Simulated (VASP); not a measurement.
# YSi (Cmcm) in VASP: settings compared, part 2 of 2

VASP 6.6.1.

**3. Relaxation of cell and atoms, r2SCAN**

Input file INCAR:

```
PREC = Accurate ; ENCUT = 600
EDIFF = 1E-7 ; ISMEAR = 1
SIGMA = 0.1 ; LREAL = False
LASPH = True ; NELM = 80
ALGO = Normal ; ISIF = 3
LWAVE = False ; LCHARG = False
METAGGA = R2SCAN ; LMIXTAU = True
IBRION = 2 ; NSW = 90
EDIFFG = -0.005 ; KPAR = 2
```

Input file KPOINTS:

```
Automatic mesh
0
Gamma
  10 10 10
```

Input file POSCAR:

```
YSi                                     
1.0
    2.1433066610     -5.2802552221     -0.0000000000
    2.1433066610      5.2802552221      0.0000000000
    0.0000000000      0.0000000000      3.8367865069
  Y               Si            
     2     2
Direct
     0.1406288193863976    0.8593711806136024    0.2500000000000000
     0.8593711806136024    0.1406288193863976    0.7500000000000000
     0.4244488540067570    0.5755511459932430    0.2500000000000000
     0.5755511459932430    0.4244488540067570    0.7500000000000000
```

Potentials or basis: VASP PAW PBE potentials, release 64 (Y_sv, Si).

Launch:

```
$ cat potpaw_PBE.64/Y_sv/POTCAR potpaw_PBE.64/Si/POTCAR > POTCAR
$ mpirun -np 2 vasp_std > vasp.out
```

Run time: 16 min. Hardware: 2 MPI ranks of AMD EPYC 9R45 (Zen 5), shared host; peak memory 0.55 GiB.

It converged, with:

| Quantity | Value |
| --- | --- |
| Free energy | -61.7763 eV |
| Pressure after relaxing | 0.0 GPa |
| Largest force after relaxing | 0.005 eV/Å |
| Band gap on the k mesh | none (metal or under the smearing width) |

Forces on the atoms (eV/Å):
```
Y    0.000  0.002  0.000
Y    0.000 -0.002  0.000
Si   0.000  0.005  0.000
Si   0.000 -0.005  0.000
```

Final structure:
```yaml
crystal:
  lattice:
    - [2.14331, -5.28026, 0.00000]
    - [2.14331, 5.28026, 0.00000]
    - [0.00000, 0.00000, 3.83679]
  atoms:
    - { symbol: Y, position: [0.14063, 0.85937, 0.25000] }
    - { symbol: Y, position: [0.85937, 0.14063, 0.75000] }
    - { symbol: Si, position: [0.42445, 0.57555, 0.25000] }
    - { symbol: Si, position: [0.57555, 0.42445, 0.75000] }
```

Levels at points of the mesh, in eV from the Fermi level:
```tsv
k point	band 13	band 14	band 15	band 16	band 17	band 18
(0.00, 0.00, 0.00)	-1.90	-1.35	0.22	0.72	1.93	2.71
(0.50, 0.00, 0.00)	-2.57	-1.91	0.44	0.86	1.34	2.42
(0.50, 0.50, 0.00)	-2.11	-1.14	-0.71	1.49	1.89	1.93
(0.00, 0.00, 0.50)	-2.31	-2.31	-1.10	-1.10	3.15	3.15
(0.50, 0.00, 0.50)	-2.52	-2.52	-0.48	-0.48	3.31	3.31
(0.50, 0.50, 0.50)	-1.88	-1.88	-0.04	-0.04	1.69	1.69
```

Caveat: the relaxation stopped at its first step, so nothing moved; the PAW data sets were made with another functional, which shifts forces and pressure a little.

**4. Relaxation of cell and atoms, PBE**

Input file INCAR:

```
SYSTEM = YSi
PREC = Accurate ; ENCUT = 300
EDIFF = 1E-6 ; ISMEAR = 1
SIGMA = 0.1 ; LREAL = .False.
LASPH = .True. ; NELM = 80
ALGO = Normal ; ISIF = 3
LWAVE = .False. ; LCHARG = .False.
GGA = PE ; IBRION = 2
NSW = 90 ; EDIFFG = -0.01
KPAR = 2
```

Input file KPOINTS:

```
Automatic mesh
0
Gamma
  5 5 5
  0 0 0
```

Input file POSCAR:

```
YSi
1.0
    2.1432990152     -5.2837738283      0.0000000000
    2.1432990152      5.2837738283      0.0000000000
    0.0000000000      0.0000000000      3.8336549400
Y Si
2 2
Direct
    0.1406278200      0.8593721800      0.2500000000
    0.8593721800      0.1406278200      0.7500000000
    0.4244761200      0.5755238800      0.2500000000
    0.5755238800      0.4244761200      0.7500000000
```

Launch:

```
$ cat potpaw_PBE.64/Y_sv/POTCAR potpaw_PBE.64/Si/POTCAR > POTCAR
$ mpirun -np 2 vasp_std > vasp.out
```

Wall time 1.7 min (2 MPI ranks of Intel Xeon Platinum 8375C at 2.90GHz (Ice Lake), shared host); peak memory 0.17 GiB.

Results (log left out):

| Quantity | Value |
| --- | --- |
| Free energy | -27.1223 eV |
| Relaxed volume | 21.67 Å³/atom |
| Relaxed cell | a = 5.682 Å, b = 5.682 Å, c = 3.862 Å, α = 90.00°, β = 90.00°, γ = 135.97° |
| Space group after relaxing (to 0.05 Å) | Cmcm (No. 63) |
| Energy gained by relaxing | 1.0 meV/atom |
| Ionic steps | 6 |
| Pressure after relaxing | 0.0 GPa |
| Largest force after relaxing | 0.006 eV/Å |
| Band gap on the k mesh | none (metal or under the smearing width) |

Forces in eV/Å, atoms in the order of the input:
```
Y    0.000  0.006  0.000
Y    0.000 -0.006  0.000
Si   0.000  0.004  0.000
Si   0.000 -0.004  0.000
```

Step by step:
| step | energy change (eV) | largest force (eV/Å) | pressure (GPa) | volume (Å³) |
| --- | --- | --- | --- | --- |
| 1 | 0.0000 | 0.0553 | -0.18 | 86.83 |
| 2 | -0.0036 | 0.0410 | 0.15 | 86.53 |
| 3 | -0.0037 | 0.0396 | 0.19 | 86.50 |
| 4 | -0.0040 | 0.0145 | -0.11 | 86.79 |
| 5 | -0.0040 | 0.0163 | -0.07 | 86.75 |
| 6 | -0.0041 | 0.0059 | 0.01 | 86.67 |

Final structure:
```yaml
crystal:
  lattice:
    - [2.12985, -5.26805, 0.00000]
    - [2.12985, 5.26805, 0.00000]
    - [0.00000, 0.00000, 3.86221]
  atoms:
    - { symbol: Y, position: [0.14017, 0.85983, 0.25000] }
    - { symbol: Y, position: [0.85983, 0.14017, 0.75000] }
    - { symbol: Si, position: [0.42390, 0.57610, 0.25000] }
    - { symbol: Si, position: [0.57610, 0.42390, 0.75000] }
```

Levels at points of the mesh, in eV from the Fermi level:
```
           k point  band 12  band 13  band 14  band 15  band 16  band 17  band 18  band 19
(0.00, 0.00, 0.00)    -2.16    -1.58    -1.15     0.37     0.88     1.81     2.67     2.69
```

Caveat: the cutoff is under 1.25 times the usual one of these potentials, so pressure, stress and relaxed cells hold a basis-set (Pulay) error.

**5. Relaxation of cell and atoms, PBE**

Input file INCAR:

```
SYSTEM = YSi
PREC = Accurate ; ENCUT = 300
EDIFF = 1E-7 ; ISMEAR = 1
SIGMA = 0.1 ; LREAL = .False.
LASPH = .True. ; NELM = 80
ALGO = Normal ; ISIF = 3
LWAVE = .False. ; LCHARG = .False.
GGA = PE ; IBRION = 2
NSW = 90 ; EDIFFG = -0.005
KPAR = 2
```

KPOINTS is that of step 4.

Input file POSCAR:

```
YSi                                     
1.0
    2.1298522239     -5.2680504507      0.0000000000
    2.1298522239      5.2680504507     -0.0000000000
    0.0000000000      0.0000000000      3.8622106954
  Y               Si            
     2     2
Direct
     0.1401740814566247    0.8598259185433752    0.2500000000000000
     0.8598259185433752    0.1401740814566247    0.7500000000000000
     0.4239019127500739    0.5760980872499262    0.2500000000000000
     0.5760980872499262    0.4239019127500739    0.7500000000000000
```

Potentials or basis: VASP PAW PBE potentials, release 64 (Y_sv, Si).

Launch:

```
$ cat potpaw_PBE.64/Y_sv/POTCAR potpaw_PBE.64/Si/POTCAR > POTCAR
$ mpirun -np 2 vasp_std > vasp.out
```

OUTCAR:

```text
SYSTEM = YSi
   PREC = Accurate
   ENCUT = 300
   EDIFF = 1E-7
   ISMEAR = 1
   LREAL = .False.
   LASPH = .True.
   NELM = 80
   ISIF = 3
   GGA = PE
   IBRION = 2
   NSW = 90
   EDIFFG = -0.005

 ion  position               nearest neighbor table
   1  0.140  0.860  0.250-   4 2.95   4 2.95   4 2.95   4 2.95   3 2.99   3 3.12   3 3.12   2 3.53
                             2 3.53   2 3.69   2 3.69   2 3.69   2 3.69
   2  0.860  0.140  0.750-   3 2.95   3 2.95   3 2.95   3 2.95   4 2.99   4 3.12   4 3.12   1 3.53
                             1 3.53   1 3.69   1 3.69   1 3.69   1 3.69
   3  0.424  0.576  0.250-   4 2.51   4 2.51   2 2.95   2 2.95   2 2.95   2 2.95   1 2.99   1 3.12
[... 788 lines left out ...]
  -------------------------------------------------------------------------------------
  Total        0.0035330     -0.0021330     -0.0073587      0.0000000      0.0000000      0.0000000
  in kB        0.0653031     -0.0394255     -0.1360163      0.0000000      0.0000000      0.0000000
  external PRESSURE =      -0.0367129 kB  Pullay stress =       0.0000000 kB

 VOLUME and BASIS-vectors are now :
 -----------------------------------------------------------------------------
  energy-cutoff  :      300.00
  volume of cell :       86.68
      direct lattice vectors                 reciprocal lattice vectors
     2.130412349 -5.266693867  0.000000000     0.234696349 -0.094936219  0.000000000
     2.130412349  5.266693867  0.000000000     0.234696349  0.094936219  0.000000000
     0.000000000  0.000000000  3.862689847     0.000000000  0.000000000  0.258886952

 POSITION                                       TOTAL-FORCE (eV/Angst)
 -----------------------------------------------------------------------------------
      2.13041      3.79046      0.96567         0.000000      0.004524     -0.000000
      2.13041     -3.79046      2.89702         0.000000     -0.004524     -0.000000
      2.13041      0.80178      0.96567         0.000000      0.003944      0.000000
      2.13041     -0.80178      2.89702         0.000000     -0.003944      0.000000
 -----------------------------------------------------------------------------------
    total drift:                                0.000000      0.000000     -0.000000

  FREE ENERGIE OF THE ION-ELECTRON SYSTEM (eV)
  ---------------------------------------------------
  free  energy   TOTEN  =       -27.1220598683 eV

  energy  without entropy=      -27.1215681928  energy(sigma->0) =      -27.12189598

 reached required accuracy - stopping structural energy minimisation
```

OSZICAR:

```text
N       E                     dE             d eps       ncg     rms          rms(c)
DAV:   1     0.929915436443E+02    0.92992E+02   -0.10961E+04  1026   0.987E+02
DAV:   2    -0.199867876148E+02   -0.11298E+03   -0.10956E+03  1289   0.239E+02
DAV:   3    -0.282632612657E+02   -0.82765E+01   -0.81187E+01  1790   0.444E+01
[... 16 lines left out ...]
DAV:   2    -0.271220666718E+02    0.10210E-04   -0.62776E-05  1248   0.559E-02    0.165E-02
DAV:   3    -0.271220605910E+02    0.60808E-05   -0.13288E-05  1374   0.256E-02    0.719E-03
DAV:   4    -0.271220602502E+02    0.34080E-06   -0.16999E-06  1612   0.792E-03    0.506E-03
DAV:   5    -0.271220599570E+02    0.29319E-06   -0.18294E-07   872   0.265E-03    0.895E-04
DAV:   6    -0.271220598683E+02    0.88723E-07   -0.28565E-08   675   0.121E-03
   2 F= -.27122060E+02 E0= -.27121896E+02  d E =-.108930E-04
```

It took 36 s on 2 MPI ranks of Intel Xeon Platinum 8375C at 2.90GHz (Ice Lake), shared host; peak memory 0.16 GiB.

What came out:

```yaml
Free_energy: -27.1221 eV
Relaxed_volume: 21.67 Å³/atom
Relaxed_cell: a = 5.681 Å, b = 5.681 Å, c = 3.863 Å, α = 90.00°, β = 90.00°, γ = 135.95°
Space_group_after_relaxing_to_0.05_Å: Cmcm (No. 63)
Energy_gained_by_relaxing: 0.0 meV/atom
Ionic_steps: 2
Pressure_after_relaxing: 0.0 GPa
Largest_force_after_relaxing: 0.005 eV/Å
Band_gap_on_the_k_mesh: none (metal or under the smearing width)
```

Forces on the atoms (eV/Å):
```
Y    0.000  0.005  0.000
Y    0.000 -0.005  0.000
Si   0.000  0.004  0.000
Si   0.000 -0.004  0.000
```

Final structure:
```
Y Si
1.0
     2.13041   -5.26669    0.00000
     2.13041    5.26669    0.00000
     0.00000    0.00000    3.86269
Y Si
2 2
Direct
  0.14015 0.85985 0.25000
  0.85985 0.14015 0.75000
  0.42388 0.57612 0.25000
  0.57612 0.42388 0.75000
```

Caveat: the cutoff is under 1.25 times the usual one of these potentials, so pressure, stress and relaxed cells hold a basis-set (Pulay) error.
